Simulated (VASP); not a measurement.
# ZnPt3 (P4/mmm) in VASP: notebook

The runs below take ZnPt3 through single point, with PBEsol.

Everything below comes from runs of VASP 6.6.1. Logs are shortened: lines on timing, memory, paths and dates and some standing lists are left out, and cuts for length are marked.

### Step 1. The cell of the first run

Symmetry: P4/mmm, No. 123, tetragonal system. Conventional cell: a = 3.838 Å, b = 3.838 Å, c = 4.159 Å, α = 90.00°, β = 90.00°, γ = 90.00°. Zn (site symmetry 4/mmm) has 12 Pt at 2.71 to 2.83 Å within 3.6 Å. Within 3.6 Å of Pt (site symmetry mmm) lie 8 Pt at 2.71 to 2.83 Å and 4 Zn at 2.83 Å. Within 3.6 Å of Pt (site symmetry 4/mmm) lie 4 Zn at 2.71 Å and 8 Pt at 2.83 Å.

### Step 2. Single point, PBEsol (15.32 Å³/atom)

File INCAR:

```
SYSTEM = ZnPt3
  PREC = Accurate
  ENCUT = 520
  EDIFF = 1E-7
  ISMEAR = 0
  SIGMA = 0.15
  LREAL = .FALSE.
  LASPH = .TRUE.
  NELM = 100
  ALGO = Fast
  ISIF = 2
  LWAVE = .FALSE.
  LCHARG = .FALSE.
  GGA = PS
  NBANDS = 29
```

File KPOINTS:

```
Automatic mesh
0
G
  12 12 12
  0 0 0
```

File POSCAR:

```
ZnPt3
1.0
    3.8383482936      0.0000000000      0.0000000000
    0.0000000000      3.8383482936      0.0000000000
    0.0000000000      0.0000000000      4.1588503762
Zn Pt
1 3
Direct
    0.0000000000      0.0000000000      0.0000000000
    0.0000000000      0.5000000000      0.5000000000
    0.5000000000      0.0000000000      0.5000000000
    0.5000000000      0.5000000000      0.0000000000
```

Potentials or basis: VASP PAW PBE potentials, release 64 (Zn, Pt).

Launch:

```sh
$ cat potpaw_PBE.64/Zn/POTCAR potpaw_PBE.64/Pt/POTCAR > POTCAR
$ mpirun -np 1 vasp_std > vasp.out
```

OUTCAR:

```text
SYSTEM = ZnPt3
   PREC = Accurate
   ENCUT = 520
   EDIFF = 1E-7
   ISMEAR = 0
   LREAL = .FALSE.
   LASPH = .TRUE.
   NELM = 100
   ISIF = 2
   GGA = PS

 ion  position               nearest neighbor table
   1  0.000  0.000  0.000-   4 2.71   4 2.71   4 2.71   4 2.71   3 2.83   2 2.83   3 2.83   2 2.83
                             3 2.83   2 2.83   3 2.83   2 2.83
   2  0.000  0.500  0.500-   3 2.71   3 2.71   3 2.71   3 2.71   4 2.83   1 2.83   1 2.83   1 2.83
                             4 2.83   4 2.83   4 2.83   1 2.83
   3  0.500  0.000  0.500-   2 2.71   2 2.71   2 2.71   2 2.71   4 2.83   1 2.83   4 2.83   4 2.83
                             1 2.83   4 2.83   1 2.83   1 2.83
   4  0.500  0.500  0.000-   1 2.71   1 2.71   1 2.71   1 2.71   3 2.83   2 2.83   3 2.83   3 2.83
                             3 2.83   2 2.83   2 2.83   2 2.83

  LATTYP: Found a simple tetragonal cell.
 ALAT       =     3.8383482936
 C/A-ratio  =     1.0835000000

  Lattice vectors:

 A1 = (   3.8383482936,   0.0000000000,   0.0000000000)
 A2 = (   0.0000000000,   3.8383482936,   0.0000000000)
 A3 = (   0.0000000000,   0.0000000000,   4.1588503762)

Analysis of symmetry for initial positions (statically):
=====================================================================
 Subroutine PRICEL returns:
 Original cell was already a primitive cell.

 Routine SETGRP: Setting up the symmetry group for a
 simple tetragonal supercell.

 Subroutine GETGRP returns: Found 16 space group operations
 (whereof 16 operations were pure point group operations)
 out of a pool of 16 trial point group operations.

The static configuration has the point symmetry D_4h.

Analysis of symmetry for dynamics (positions and initial velocities):
=====================================================================
 Subroutine PRICEL returns:
 Original cell was already a primitive cell.

 Routine SETGRP: Setting up the symmetry group for a
 simple tetragonal supercell.

 Subroutine GETGRP returns: Found 16 space group operations
 (whereof 16 operations were pure point group operations)
 out of a pool of 16 trial point group operations.

The dynamic configuration has the point symmetry D_4h.

 Subroutine INISYM returns: Found 16 space group operations
 (whereof 16 operations are pure point group operations),
 and found     1 'primitive' translations

----------------------------------------------------------------------------------------

                                     Primitive cell

  volume of cell :      61.2720

  direct lattice vectors                    reciprocal lattice vectors
     3.838348294  0.000000000  0.000000000     0.260528728  0.000000000  0.000000000
     0.000000000  3.838348294  0.000000000     0.000000000  0.260528728  0.000000000
[... 97 lines left out ...]
   POTIM  = 0.5000    time-step for ionic-motion
   TEBEG  =    0.0;   TEEND  =   0.0 temperature during run
   PSTRESS=    0.0 pullay stress
   NELECT =      42.0000    total number of electrons
   NUPDOWN=      -1.0000    fix difference up-down
   EMIN   =  10.00;   EMAX   =-10.00  energy-range for DOS
   EFERMI =   0.00;   METHOD = LEGACY
   ISMEAR =     0;   SIGMA  =   0.15  broadening in eV -4-tet -1-fermi 0-gaus
   EFERMI_NEDOS =   21; number of points for ismear=-14 and -15
   IALGO  =     68    algorithm
   IMIX   =      4    mixing-type and parameters
     AMIX     =   0.40;   BMIX     =  1.00
     AMIX_MAG =   1.60;   BMIX_MAG =  1.00
  volume/ion in A,a.u.               =      15.32       103.37
  Fermi-wavevector in a.u.,A,eV,Ry     =   1.443457  2.727739 28.348673  2.083569
  Thomas-Fermi vector in A             =   2.561863
   LORBIT       =      0    0 simple, 1 ext, 2 COOP (PROOUT), +10 PAW based schemes
   GGA     = PS    functional components
   LHFCALC =     F    Hartree Fock is set to
   AEXX    =    0.0000 exact exchange contribution
   IVDW    =     0    specifies the selected vdW correction
   LEPSILON=     F    determine dielectric tensor
   LRPA    =     F    only Hartree local field effects (RPA)
 non-spin polarized calculation
 RMM-DIIS sequential band-by-band and
 Gauss-broadening in eV      SIGMA  =   0.15
  energy-cutoff  :      520.00
  volume of cell :       61.27
 maximum number of plane-waves:      1688
 NGX is ok and might be reduce to    30
   NGX = 15   NGY = 15   NGZ = 15

 number of electron      41.9999970 magnetization

 Free energy of the ion-electron system (eV)
  ---------------------------------------------------
  ext. energy  EPLUGINS =         0.00000000
  ---------------------------------------------------
  free energy    TOTEN  =       -23.58414794 eV

  energy without entropy =      -23.54246786  energy(sigma->0) =      -23.56330790

 E-fermi :   8.4442     XC(G=0): -13.0788

 val. band max:        8.4415288927   @ k =   0.4167   0.1667   0.0000
 cond. band min:       8.4464277400   @ k =   0.2500   0.1667   0.5000
 fundamental gap:      0.0048988473
 Fermi energy:         8.4441754121

 k-point     1 :       0.0000    0.0000    0.0000
  band No.  band energies     occupation
      1      -1.3656      2.00000
      2       1.2349      2.00000
      3       1.2509      2.00000
      4       1.4375      2.00000
      5       1.4973      2.00000
      6       1.4973      2.00000
[... 757 lines left out ...]
     28      17.8369      0.00000
     29      18.3127      0.00000

 [... further k-points ...]

------------------------ aborting loop because EDIFF is reached ----------------------------------------

  FORCE on cell =-STRESS in cart. coord.  units (eV):
  Direction    XX          YY          ZZ          XY          YZ          ZX
  --------------------------------------------------------------------------------------
  -------------------------------------------------------------------------------------
  Total       -2.9239278     -2.9239278     -6.0521196      0.0000000      0.0000000      0.0000000
  in kB      -76.4566332    -76.4566332   -158.2544863      0.0000000      0.0000000      0.0000000
  external PRESSURE =    -103.7225842 kB  Pullay stress =       0.0000000 kB

 VOLUME and BASIS-vectors are now :
 -----------------------------------------------------------------------------
  energy-cutoff  :      520.00
  volume of cell :       61.27
      direct lattice vectors                 reciprocal lattice vectors
     3.838348294  0.000000000  0.000000000     0.260528728  0.000000000  0.000000000
     0.000000000  3.838348294  0.000000000     0.000000000  0.260528728  0.000000000
     0.000000000  0.000000000  4.158850376     0.000000000  0.000000000  0.240451064

 POSITION                                       TOTAL-FORCE (eV/Angst)
 -----------------------------------------------------------------------------------
      0.00000      0.00000      0.00000         0.000000      0.000000      0.000000
      0.00000      1.91917      2.07943         0.000000      0.000000      0.000000
      1.91917      0.00000      2.07943         0.000000      0.000000      0.000000
      1.91917      1.91917      0.00000         0.000000      0.000000      0.000000
 -----------------------------------------------------------------------------------
    total drift:                                0.000000      0.000000     -0.000000

  FREE ENERGIE OF THE ION-ELECTRON SYSTEM (eV)
  ---------------------------------------------------
  free  energy   TOTEN  =       -23.5841479393 eV

  energy  without entropy=      -23.5424678608  energy(sigma->0) =      -23.56330790
```

OSZICAR:

```text
N       E                     dE             d eps       ncg     rms          rms(c)
DAV:   1     0.314488649394E+03    0.31449E+03   -0.20898E+04 11488   0.174E+03
DAV:   2    -0.222546272098E+01   -0.31671E+03   -0.29957E+03 11830   0.385E+02
DAV:   3    -0.245902172649E+02   -0.22365E+02   -0.21586E+02 12566   0.989E+01
DAV:   4    -0.250110938873E+02   -0.42088E+00   -0.41991E+00 12856   0.135E+01
DAV:   5    -0.250172913623E+02   -0.61975E-02   -0.61971E-02 12459   0.170E+00    0.183E+01
RMM:   6    -0.237120936654E+02    0.13052E+01   -0.28580E+00 11480   0.114E+01    0.954E+00
RMM:   7    -0.236198293080E+02    0.92264E-01   -0.32857E-01 12099   0.324E+00    0.423E+00
RMM:   8    -0.236050651696E+02    0.14764E-01   -0.12269E-01 11956   0.215E+00    0.191E+00
RMM:   9    -0.235842541400E+02    0.20811E-01   -0.26578E-02 12165   0.104E+00    0.173E-01
RMM:  10    -0.235841550030E+02    0.99137E-04   -0.22557E-03 13279   0.300E-01    0.945E-02
RMM:  11    -0.235841432437E+02    0.11759E-04   -0.38484E-04 13494   0.138E-01    0.384E-02
RMM:  12    -0.235841467877E+02   -0.35440E-05   -0.96017E-05 13568   0.683E-02    0.247E-02
RMM:  13    -0.235841475332E+02   -0.74554E-06   -0.30769E-05 13577   0.403E-02    0.735E-03
RMM:  14    -0.235841479030E+02   -0.36978E-06   -0.10879E-05 14493   0.223E-02    0.395E-03
RMM:  15    -0.235841478500E+02    0.52941E-07   -0.25968E-06 12338   0.850E-03    0.168E-03
RMM:  16    -0.235841479757E+02   -0.12568E-06   -0.33204E-07  8226   0.305E-03    0.890E-04
RMM:  17    -0.235841479393E+02    0.36398E-07   -0.38728E-08  6348   0.128E-03
   1 F= -.23584148E+02 E0= -.23563308E+02  d E =-.416801E-01
```

stdout:

```text
POSCAR found type information on POSCAR ZnPt
 POSCAR found :  2 types and       4 ions
 scaLAPACK will be used
 -----------------------------------------------------------------------------
|                                                                             |
|                                                                             |
|     You enforced a specific xc type in the INCAR file but a different       |
|     I HOPE YOU KNOW WHAT YOU ARE DOING!                                     |
|                                                                             |
 -----------------------------------------------------------------------------

 LDA part: xc-table for (Slater+PW92), standard interpolation
 POSCAR, INCAR and KPOINTS ok, starting setup
 FFT: planning ... GRIDC
 FFT: planning ... GRID_SOFT
 FFT: planning ... GRID
 WAVECAR not read
 entering main loop
WARNING in EDDRMM: call to ZHEGV failed, returncode =   8  4     28
WARNING in EDDRMM: call to ZHEGV failed, returncode =   8  4     27
```

It took 3.2 min on 1 thread of Intel Xeon 6975P-C (Granite Rapids), shared host; peak memory 0.4 GiB.

What came out:

- Free energy: -23.5841 eV
- Pressure: -10.4 GPa
- Band gap on the k mesh: zero (bands 21 and 22 overlap by 1.31 eV)

Levels at points of the mesh, in eV from the Fermi level:
| k point | band 18 | band 19 | band 20 | band 21 | band 22 | band 23 | band 24 | band 25 |
| --- | --- | --- | --- | --- | --- | --- | --- | --- |
| (0.00, 0.00, 0.00) | 0.25 | 0.34 | 0.46 | 0.46 | 1.17 | 1.71 | 1.71 | 6.02 |
| (0.50, 0.00, 0.00) | -2.06 | -1.81 | -1.57 | -0.79 | 0.46 | 4.48 | 6.23 | 6.48 |
| (0.50, 0.50, 0.00) | -2.06 | -1.19 | -1.00 | -0.96 | 0.34 | 2.34 | 2.34 | 7.32 |
| (0.00, 0.00, 0.50) | -1.67 | -1.52 | -1.52 | -0.20 | 1.18 | 5.52 | 6.51 | 6.51 |
| (0.50, 0.00, 0.50) | -2.22 | -1.60 | -1.39 | -1.37 | -0.04 | 1.64 | 1.65 | 8.26 |
| (0.50, 0.50, 0.50) | -1.05 | -0.95 | -0.91 | -0.17 | 0.08 | 0.37 | 0.37 | 4.17 |

Caveat: the stress differs along the axes, from -16 to -8 GPa; the PAW data sets were made with another functional, which shifts forces and pressure a little; spin-orbit coupling is left out, which moves the levels of the heavy elements.

### Step 3. Single point, PBEsol (15.32 Å³/atom)

File INCAR:

```
PREC     = Accurate       # precision mode
ENCUT    = 520            # plane-wave cutoff, eV
EDIFF    = 1E-6           # SCF threshold, eV
ISMEAR   = 0              # smearing method
SIGMA    = 0.15           # smearing width, eV
LREAL    = F              # projectors in reciprocal space
LASPH    = T              # aspherical terms in the spheres
NELM     = 80             # most SCF steps
ALGO     = Fast           # electronic algorithm
ISIF     = 2              # what is computed and relaxed
LWAVE    = F              # write WAVECAR
LCHARG   = T              # write CHGCAR
GGA      = PS             # functional
LELF     = T              # ELF
LVHAR    = T            
NBANDS   = 29             # bands
```

File KPOINTS:

```
Automatic mesh
0
Gamma
  12 12 12
```

File POSCAR:

```
ZnPt3
1.0
    4.0490529099      0.0000000000      0.0000000000
    0.0000000000      4.0490529099      0.0000000000
    0.0000000000      0.0000000000      3.7372758358
Zn Pt
1 3
Direct
    0.0000000000      0.0000000000      0.0000000000
    0.0000000000      0.5000000000      0.5000000000
    0.5000000000      0.0000000000      0.5000000000
    0.5000000000      0.5000000000      0.0000000000
```

Potentials or basis: VASP PAW PBE potentials, release 64 (Zn, Pt).

Launch:

```sh
$ cat potpaw_PBE.64/Zn/POTCAR potpaw_PBE.64/Pt/POTCAR > POTCAR
$ mpirun -np 1 vasp_std > vasp.out
```

Wall time 3.1 min (1 thread of Intel Xeon 6975P-C (Granite Rapids), shared host); peak memory 0.39 GiB.

It converged, with:

```
Free energy            : -23.6056 eV
Pressure               : -10.6 GPa
Band gap on the k mesh : zero (bands 21 and 22 overlap by 1.28 eV)
```

Stress tensor (GPa, compression positive):
```
-12.33   0.00   0.00
  0.00 -12.33   0.00
  0.00   0.00  -7.15
```

Levels at points of the mesh, in eV from the Fermi level:
| k point | band 18 | band 19 | band 20 | band 21 | band 22 | band 23 | band 24 | band 25 |
| --- | --- | --- | --- | --- | --- | --- | --- | --- |
| (0.00, 0.00, 0.00) | 0.23 | 0.30 | 0.76 | 0.76 | 0.89 | 0.89 | 2.23 | 6.35 |
| (0.50, 0.00, 0.00) | -1.81 | -1.67 | -1.54 | -0.47 | 0.88 | 5.04 | 6.10 | 6.27 |
| (0.50, 0.50, 0.00) | -2.33 | -1.67 | -1.59 | -1.44 | -0.16 | 1.41 | 1.41 | 8.64 |
| (0.00, 0.00, 0.50) | -2.08 | -1.85 | -1.47 | -0.87 | 0.31 | 4.36 | 6.64 | 6.80 |
| (0.50, 0.00, 0.50) | -2.05 | -1.36 | -1.16 | -1.07 | 0.20 | 2.11 | 2.12 | 7.60 |
| (0.50, 0.50, 0.50) | -1.02 | -0.96 | -0.96 | -0.17 | 0.15 | 0.15 | 0.54 | 4.17 |

Caveat: the stress differs along the axes, from -12 to -7 GPa; the PAW data sets were made with another functional, which shifts forces and pressure a little; spin-orbit coupling is left out, which moves the levels of the heavy elements.

(Continued in part 2 of 2.)
